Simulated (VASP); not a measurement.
# CdPd (P4/mmm) in VASP: notebook, part 2 of 2

VASP 6.6.1. Earlier steps stand in the parts before.

## Step 3: Single point, PBEsol

Contents of INCAR:

```
SYSTEM = CdPd
  PREC = Accurate
  ENCUT = 520
  EDIFF = 1E-6
  ISMEAR = 1
  SIGMA = 0.15
  LREAL = .False.
  LASPH = .True.
  NELM = 60
  ALGO = Normal
  ISIF = 2
  LWAVE = .False.
  LCHARG = .True.
  GGA = PS
  LELF = .True.
  LVHAR = .True.
  NBANDS = 18
```

Contents of KPOINTS:

```
Automatic mesh
0
Gamma
  9 9 7
  0 0 0
```

Contents of POSCAR:

```
CdPd
1.0
    2.9750200069      0.0000000000      0.0000000000
    0.0000000000      2.9750200069      0.0000000000
    0.0000000000      0.0000000000      3.7216371730
Cd Pd
1 1
Direct
    0.0000000000      0.0000000000      0.0000000000
    0.5000000000      0.5000000000      0.5000000000
```

Potentials or basis: VASP PAW PBE potentials, release 64 (Cd, Pd).

The run is started by

```console
$ cat potpaw_PBE.64/Cd/POTCAR potpaw_PBE.64/Pd/POTCAR > POTCAR
$ mpirun -np 1 vasp_std > vasp.out
```

OUTCAR:

```text
SYSTEM = CdPd
   PREC = Accurate
   ENCUT = 520
   EDIFF = 1E-6
   ISMEAR = 1
   LREAL = .False.
   LASPH = .True.
   NELM = 60
   ISIF = 2
   GGA = PS

 ion  position               nearest neighbor table
   1  0.000  0.000  0.000-   2 2.81   2 2.81   2 2.81   2 2.81   2 2.81   2 2.81   2 2.81   2 2.81

   2  0.500  0.500  0.500-   1 2.81   1 2.81   1 2.81   1 2.81   1 2.81   1 2.81   1 2.81   1 2.81

  LATTYP: Found a simple tetragonal cell.
 ALAT       =     2.9750200069
 C/A-ratio  =     1.2509620656

  Lattice vectors:

 A1 = (   2.9750200069,   0.0000000000,   0.0000000000)
 A2 = (   0.0000000000,   2.9750200069,   0.0000000000)
 A3 = (   0.0000000000,   0.0000000000,   3.7216371730)

Analysis of symmetry for initial positions (statically):
=====================================================================
 Subroutine PRICEL returns:
 Original cell was already a primitive cell.

 Routine SETGRP: Setting up the symmetry group for a
 simple tetragonal supercell.

 Subroutine GETGRP returns: Found 16 space group operations
 (whereof 16 operations were pure point group operations)
 out of a pool of 16 trial point group operations.

The static configuration has the point symmetry D_4h.

Analysis of symmetry for dynamics (positions and initial velocities):
=====================================================================
[... 156 lines left out ...]

  energy without entropy =       -7.99359285  energy(sigma->0) =       -7.99359147

 E-fermi :   6.2427     XC(G=0): -12.6983

 val. band max:        6.2139258297   @ k =   0.3333   0.1111   0.4286
 cond. band min:       6.3236673982   @ k =   0.2222   0.2222   0.4286
 fundamental gap:      0.1097415685
 Fermi energy:         6.2426731122

 k-point     1 :       0.0000    0.0000    0.0000
  band No.  band energies     occupation
      1      -3.1390      2.00000
      2      -2.9665      2.00000
      3      -2.3702      2.00000
      4      -1.9883      2.00000
      5      -1.9883      2.00000
      6      -1.6980      2.00000
[... 481 lines left out ...]
      5      -1.9485      2.00000
      6       1.5397      2.00000
[... 10 lines left out ...]
     17      20.2109      0.00000
     18      20.9639      0.00000

 [... further k-points ...]
[... 5 lines left out ...]
  --------------------------------------------------------------------------------------
  -------------------------------------------------------------------------------------
  Total        0.2683194      0.2683194      0.0011055      0.0000000     -0.0000000      0.0000000
  in kB       13.0511538     13.0511538      0.0537714      0.0000000     -0.0000000      0.0000000
  external PRESSURE =       8.7186930 kB  Pullay stress =       0.0000000 kB

 VOLUME and BASIS-vectors are now :
 -----------------------------------------------------------------------------
  energy-cutoff  :      520.00
  volume of cell :       32.94
      direct lattice vectors                 reciprocal lattice vectors
     2.975020007  0.000000000  0.000000000     0.336132193  0.000000000  0.000000000
     0.000000000  2.975020007  0.000000000     0.000000000  0.336132193  0.000000000
     0.000000000  0.000000000  3.721637173     0.000000000  0.000000000  0.268698950

 POSITION                                       TOTAL-FORCE (eV/Angst)
 -----------------------------------------------------------------------------------
      0.00000      0.00000      0.00000         0.000000      0.000000      0.000000
      1.48751      1.48751      1.86082         0.000000      0.000000      0.000000
 -----------------------------------------------------------------------------------
    total drift:                                0.000000      0.000000     -0.000000

  FREE ENERGIE OF THE ION-ELECTRON SYSTEM (eV)
  ---------------------------------------------------
  free  energy   TOTEN  =        -7.9935907870 eV

  energy  without entropy=       -7.9935928456  energy(sigma->0) =       -7.99359147
```

stdout:

```text
POSCAR found type information on POSCAR CdPd
 POSCAR found :  2 types and       2 ions
 scaLAPACK will be used
 -----------------------------------------------------------------------------
|                                                                             |
|                                                                             |
|     You enforced a specific xc type in the INCAR file but a different       |
|     I HOPE YOU KNOW WHAT YOU ARE DOING!                                     |
|                                                                             |
 -----------------------------------------------------------------------------

 LDA part: xc-table for (Slater+PW92), standard interpolation
 POSCAR, INCAR and KPOINTS ok, starting setup
 FFT: planning ... GRIDC
 FFT: planning ... GRID_SOFT
 FFT: planning ... GRID
 WAVECAR not read
 entering main loop
```

Run time: 10 s. Hardware: 1 thread of Intel Xeon 6975P-C (Granite Rapids), shared host; peak memory 0.17 GiB.

Results:

* Free energy: -7.9936 eV
* Pressure: 0.9 GPa
* Band gap on the k mesh: zero (band 11 reaches 9.54 eV, above the bottom of band 12 at 4.86 eV)

Levels at points of the mesh, in eV from the Fermi level:
```
           k point  band 8  band 9  band 10  band 11  band 12  band 13  band 14  band 15
(0.00, 0.00, 0.00)   -3.11   -1.59    -1.59    -1.23     2.57     8.71     8.78     8.78
```

Caveat: the PAW data sets were made with another functional, which shifts forces and pressure a little.

## Step 4: Relaxation of cell and atoms, PBEsol

This run uses another cell than the first one, of 16.64 Å³/atom, 1.010 times its volume.

Contents of INCAR:

```
PREC = Accurate
ENCUT = 600
EDIFF = 1E-6
ISMEAR = 1
SIGMA = 0.15
LREAL = False
LASPH = True
NELM = 60
ALGO = Normal
ISIF = 3
LWAVE = False
LCHARG = False
GGA = PS
IBRION = 2
NSW = 60
EDIFFG = -0.02
```

Contents of KPOINTS:

```
regular mesh
0
Gamma
  7 7 6
```

Contents of POSCAR:

```
CdPd
1.0
    3.0276000000      0.0000000000      0.0000000000
    0.0000000000      3.0276000000      0.0000000000
    0.0000000000      0.0000000000      3.6310000000
Cd Pd
1 1
Direct
    0.0000000000      0.0000000000      0.0000000000
    0.5000000000      0.5000000000      0.5000000000
```

Potentials or basis: VASP PAW PBE potentials, release 64 (Cd, Pd).

The run is started by

```console
$ cat potpaw_PBE.64/Cd/POTCAR potpaw_PBE.64/Pd/POTCAR > POTCAR
$ mpirun -np 1 vasp_std > vasp.out
```

OUTCAR:

```text
PREC = Accurate
   ENCUT = 600
   EDIFF = 1E-6
   ISMEAR = 1
   LREAL = False
   LASPH = True
   NELM = 60
   ISIF = 3
   GGA = PS
   IBRION = 2
   NSW = 60
   EDIFFG = -0.02

 ion  position               nearest neighbor table
   1  0.000  0.000  0.000-   2 2.81   2 2.81   2 2.81   2 2.81   2 2.81   2 2.81   2 2.81   2 2.81

   2  0.500  0.500  0.500-   1 2.81   1 2.81   1 2.81   1 2.81   1 2.81   1 2.81   1 2.81   1 2.81

  LATTYP: Found a simple tetragonal cell.
 ALAT       =     3.0276000000
 C/A-ratio  =     1.1992997754

  Lattice vectors:

 A1 = (   3.0276000000,   0.0000000000,   0.0000000000)
 A2 = (   0.0000000000,   3.0276000000,   0.0000000000)
 A3 = (   0.0000000000,   0.0000000000,   3.6310000000)

Analysis of symmetry for initial positions (statically):
=====================================================================
 Subroutine PRICEL returns:
 Original cell was already a primitive cell.

 Routine SETGRP: Setting up the symmetry group for a
 simple tetragonal supercell.

 Subroutine GETGRP returns: Found 16 space group operations
 (whereof 16 operations were pure point group operations)
 out of a pool of 16 trial point group operations.

The static configuration has the point symmetry D_4h.

Analysis of symmetry for dynamics (positions and initial velocities):
=====================================================================
 Subroutine PRICEL returns:
 Original cell was already a primitive cell.

 Routine SETGRP: Setting up the symmetry group for a
 simple tetragonal supercell.

 Subroutine GETGRP returns: Found 16 space group operations
 (whereof 16 operations were pure point group operations)
 out of a pool of 16 trial point group operations.

The dynamic configuration has the point symmetry D_4h.

 Subroutine INISYM returns: Found 16 space group operations
 (whereof 16 operations are pure point group operations),
 and found     1 'primitive' translations

----------------------------------------------------------------------------------------

                                     Primitive cell

  volume of cell :      33.2831

  direct lattice vectors                    reciprocal lattice vectors
     3.027600000  0.000000000  0.000000000     0.330294623  0.000000000  0.000000000
     0.000000000  3.027600000  0.000000000     0.000000000  0.330294623  0.000000000
     0.000000000  0.000000000  3.631000000     0.000000000  0.000000000  0.275406224

  length of vectors
     3.027600000  3.027600000  3.631000000     0.330294623  0.330294623  0.275406224

  position of ions in fractional coordinates (direct lattice)
     0.000000000  0.000000000  0.000000000
     0.500000000  0.500000000  0.500000000

  ion indices of the primitive-cell ions
   primitive index   ion index
                 1           1
                 2           2

----------------------------------------------------------------------------------------

 KPOINTS: regular mesh

Automatic generation of k-mesh.
 Grid dimensions read from file:
 generate k-points for:    7    7    6

 Generating k-lattice:
[... 52 lines left out ...]
 SYSTEM =  unknown system
   PREC   = accura    normal or accurate (medium, high low for compatibility)
   ISTART =      0    job   : 0-new  1-cont  2-samecut
   ICHARG =      2    charge: 1-file 2-atom 10-const
   ISPIN  =      1    spin polarized calculation?
   LNONCOLLINEAR =      F non collinear calculations
   LSORBIT =      F    spin-orbit coupling
   LASPH  =      T    aspherical Exc in radial PAW
   ENCUT  =  600.0 eV  44.10 Ry    6.64 a.u.   6.05  6.05  7.25*2*pi/ulx,y,z
   NELM   =     60;   NELMIN=  2; NELMDL= -5     # of ELM steps
   EDIFF  = 0.1E-05   stopping-criterion for ELM
   LREAL  =      F    real-space projection
   EDIFFG = -.2E-01   stopping-criterion for IOM
   NSW    =     60    number of steps for IOM
   IBRION =      2    ionic relax: 0-MD 1-quasi-New 2-CG
   NFREE  =      1    steps in history (QN), initial steepest desc. (CG)
   ISIF   =      3    stress and relaxation
   ISYM   =      2    0-nonsym 1-usesym 2-fastsym
   POTIM  = 0.5000    time-step for ionic-motion
   TEBEG  =    0.0;   TEEND  =   0.0 temperature during run
   PSTRESS=    0.0 pullay stress
   NELECT =      22.0000    total number of electrons
   NUPDOWN=      -1.0000    fix difference up-down
   EMIN   =  10.00;   EMAX   =-10.00  energy-range for DOS
   EFERMI =   0.00;   METHOD = LEGACY
   ISMEAR =     1;   SIGMA  =   0.15  broadening in eV -4-tet -1-fermi 0-gaus
   EFERMI_NEDOS =   21; number of points for ismear=-14 and -15
   IALGO  =     38    algorithm
   IMIX   =      4    mixing-type and parameters
     AMIX     =   0.40;   BMIX     =  1.00
     AMIX_MAG =   1.60;   BMIX_MAG =  1.00
  volume/ion in A,a.u.               =      16.64       112.30
  Fermi-wavevector in a.u.,A,eV,Ry     =   1.426072  2.694884 27.669896  2.033680
  Thomas-Fermi vector in A             =   2.546388
   LORBIT       =      0    0 simple, 1 ext, 2 COOP (PROOUT), +10 PAW based schemes
   GGA     = PS    functional components
   LHFCALC =     F    Hartree Fock is set to
   AEXX    =    0.0000 exact exchange contribution
   IVDW    =     0    specifies the selected vdW correction
   LEPSILON=     F    determine dielectric tensor
   LRPA    =     F    only Hartree local field effects (RPA)
 conjugate gradient relaxation of ions
 non-spin polarized calculation
 Methfessel and Paxton  Order N= 1 SIGMA  =   0.15
  energy-cutoff  :      600.00
  volume of cell :       33.28
 maximum number of plane-waves:      1132
   NGX = 13   NGY = 13   NGZ = 15

--------------------------------------- Ionic step        1  -------------------------------------------

 number of electron      21.9999992 magnetization

 Free energy of the ion-electron system (eV)
  ---------------------------------------------------
  ext. energy  EPLUGINS =         0.00000000
  ---------------------------------------------------
  free energy    TOTEN  =        -7.98132321 eV

  energy without entropy =       -7.97849807  energy(sigma->0) =       -7.98038150

------------------------ aborting loop because EDIFF is reached ----------------------------------------

  FORCE on cell =-STRESS in cart. coord.  units (eV):
  Direction    XX          YY          ZZ          XY          YZ          ZX
  --------------------------------------------------------------------------------------
  -------------------------------------------------------------------------------------
  Total       -0.2557839     -0.2557839      0.1092828      0.0000000      0.0000000      0.0000000
  in kB      -12.3129060    -12.3129060      5.2606455      0.0000000      0.0000000      0.0000000
  external PRESSURE =      -6.4550555 kB  Pullay stress =       0.0000000 kB
[... 239 lines left out ...]
--------------------------------------- Ionic step        8  -------------------------------------------

 number of electron      22.0000014 magnetization

 Free energy of the ion-electron system (eV)
  ---------------------------------------------------
  ext. energy  EPLUGINS =         0.00000000
  ---------------------------------------------------
  free energy    TOTEN  =        -7.98863638 eV

  energy without entropy =       -7.98854498  energy(sigma->0) =       -7.98860591

 E-fermi :   6.4588     XC(G=0): -12.6643

 val. band max:        6.2290447534   @ k =   0.1429   0.1429   0.3333
 cond. band min:       6.4834171449   @ k =   0.2857   0.2857   0.5000
 fundamental gap:      0.2543723916
 Fermi energy:         6.4588204661

 k-point     1 :       0.0000    0.0000    0.0000
  band No.  band energies     occupation
      1      -3.1847      2.00000
      2      -3.0057      2.00000
      3      -2.3998      2.00000
      4      -2.0464      2.00000
      5      -2.0464      2.00000
      6      -1.7577      2.00000
      7       2.6620      2.00000
      8       3.0867      2.00000
      9       4.5992      2.00000
     10       4.5992      2.00000
     11       4.9459      2.00000
     12       8.7251     -0.00000
     13      14.8098      0.00000
     14      14.9531      0.00000
[... 401 lines left out ...]
      2      -2.8477      2.00000
      3      -2.2380      2.00000
      4      -2.0194      2.00000
      5      -1.8743      2.00000
      6       1.4926      2.00000
      7       2.7509      2.00000
      8       3.3816      2.00000
      9       4.2567      2.00000
     10       4.5278      2.00000
     11       4.5384      2.00000
     12       6.5447      0.18529
     13       9.9019      0.00000
     14      12.0276      0.00000
     15      20.8625      0.00000

 [... further k-points ...]

------------------------ aborting loop because EDIFF is reached ----------------------------------------

  FORCE on cell =-STRESS in cart. coord.  units (eV):
  Direction    XX          YY          ZZ          XY          YZ          ZX
  --------------------------------------------------------------------------------------
  -------------------------------------------------------------------------------------
  Total        0.0100917      0.0100917     -0.0191584      0.0000000     -0.0000000     -0.0000000
  in kB        0.4880709      0.4880709     -0.9265721      0.0000000     -0.0000000     -0.0000000
  external PRESSURE =       0.0165232 kB  Pullay stress =       0.0000000 kB
[... 17 lines left out ...]
  FREE ENERGIE OF THE ION-ELECTRON SYSTEM (eV)
  ---------------------------------------------------
  free  energy   TOTEN  =        -7.9886363800 eV

  energy  without entropy=       -7.9885449842  energy(sigma->0) =       -7.98860591

 reached required accuracy - stopping structural energy minimisation
```

OSZICAR:

```text
N       E                     dE             d eps       ncg     rms          rms(c)
DAV:   1     0.160688696633E+03    0.16069E+03   -0.13470E+04  1216   0.167E+03
DAV:   2    -0.534899242510E+01   -0.16604E+03   -0.15981E+03  1235   0.367E+02
DAV:   3    -0.830581567901E+01   -0.29568E+01   -0.29510E+01  1480   0.589E+01
DAV:   4    -0.831566396071E+01   -0.98483E-02   -0.98477E-02  1396   0.282E+00
[... 58 lines left out ...]
DAV:   1    -0.798911390806E+01   -0.49848E-03   -0.85573E-03  1200   0.119E+00    0.147E-01
DAV:   2    -0.798867865854E+01    0.43525E-03   -0.20006E-03  1200   0.497E-01    0.461E-02
DAV:   3    -0.798864081440E+01    0.37844E-04   -0.17483E-04  1312   0.175E-01    0.420E-02
DAV:   4    -0.798863657063E+01    0.42438E-05   -0.11116E-05  1291   0.343E-02    0.227E-02
DAV:   5    -0.798863638003E+01    0.19060E-06   -0.13905E-06  1142   0.109E-02
   8 F= -.79886364E+01 E0= -.79886059E+01  d E =-.388347E-03
```

CONTCAR:

```text
CdPd
   1.00000000000000
     2.9791626142276426    0.0000000000000000    0.0000000000000000
     0.0000000000000000    2.9791626142276426    0.0000000000000000
     0.0000000000000000    0.0000000000000000    3.7325201510018799
  Cd              Pd
     1     1
Direct
     0.0000000000000000    0.0000000000000000    0.0000000000000000
     0.5000000000000000    0.5000000000000000    0.5000000000000000

  0.00000000E+00  0.00000000E+00  0.00000000E+00
  0.00000000E+00  0.00000000E+00  0.00000000E+00
```

Wall time 32 s (1 thread of Intel Xeon 6975P-C (Granite Rapids), shared host); peak memory 0.17 GiB.

What came out:

```
Free energy                            : -7.9886 eV
Relaxed volume                         : 16.56 Å³/atom
Relaxed cell                           : a = 2.979 Å, b = 2.979 Å, c = 3.733 Å, α = 90.00°, β = 90.00°, γ = 90.00°
Space group after relaxing (to 0.05 Å) : P4/mmm (No. 123)
Energy gained by relaxing              : 3.7 meV/atom
Ionic steps                            : 8
Pressure after relaxing                : 0.0 GPa
Band gap on the k mesh                 : zero (band 11 reaches 9.47 eV, above the bottom of band 12 at 4.76 eV)
```

Stress tensor (GPa, compression positive):
```
 0.05  0.00  0.00
 0.00  0.05  0.00
 0.00  0.00 -0.09
```

The path:
```tsv
step	energy change (eV)	largest force (eV/Å)	pressure (GPa)	volume (Å³)
1	0.0000	0.0000	-0.65	33.28
2	-0.0021	0.0000	0.73	32.96
3	-0.0022	0.0000	0.96	32.90
4	-0.0037	0.0000	0.93	32.91
5	-0.0067	0.0000	0.80	32.95
6	-0.0069	0.0000	0.73	32.96
7	-0.0073	0.0000	-0.19	33.17
8	-0.0073	0.0000	0.00	33.13
```

Final structure:
```yaml
crystal:
  lattice:
    - [2.97916, 0.00000, 0.00000]
    - [0.00000, 2.97916, 0.00000]
    - [0.00000, 0.00000, 3.73252]
  atoms:
    - { symbol: Cd, position: [0.00000, 0.00000, 0.00000] }
    - { symbol: Pd, position: [0.50000, 0.50000, 0.50000] }
```

Levels at points of the mesh, in eV from the Fermi level:
| k point | band 9 | band 10 | band 11 | band 12 | band 13 | band 14 |
| --- | --- | --- | --- | --- | --- | --- |
| (0.00, 0.00, 0.00) | -1.86 | -1.86 | -1.51 | 2.27 | 8.35 | 8.49 |
| (0.00, 0.00, 0.50) | -2.47 | -2.47 | -2.12 | -1.59 | 12.95 | 12.95 |

Caveat: the PAW data sets were made with another functional, which shifts forces and pressure a little.

## Step 5: The runs side by side

| task | cell | k mesh | cutoff (eV) | gap on the mesh (eV) | pressure (GPa) |
| --- | --- | --- | --- | --- | --- |
| single point | a = 2.975, b = 2.975, c = 3.722 Å, 2 atoms | 7 × 7 × 6 | 520 | none | 0.9 |
| single point | a = 2.975, b = 2.975, c = 3.722 Å, 2 atoms | 9 × 9 × 7 | 520 | none | 0.9 |
| relaxation of cell and atoms | relaxed from a = 3.028, b = 3.028, c = 3.631 Å, 2 atoms | 7 × 7 × 6 | 600 | none | 0.0 |

Alike in all rows: level PBEsol; potentials or basis VASP PAW PBE potentials, release 64 (Cd, Pd); no spin polarisation; smearing methfessel-paxton 0.15 eV.

Caveats: the PAW data sets were made with another functional, which shifts forces and pressure a little.

Total energies depend on the potentials used, so only differences within one code and one set of settings carry meaning.
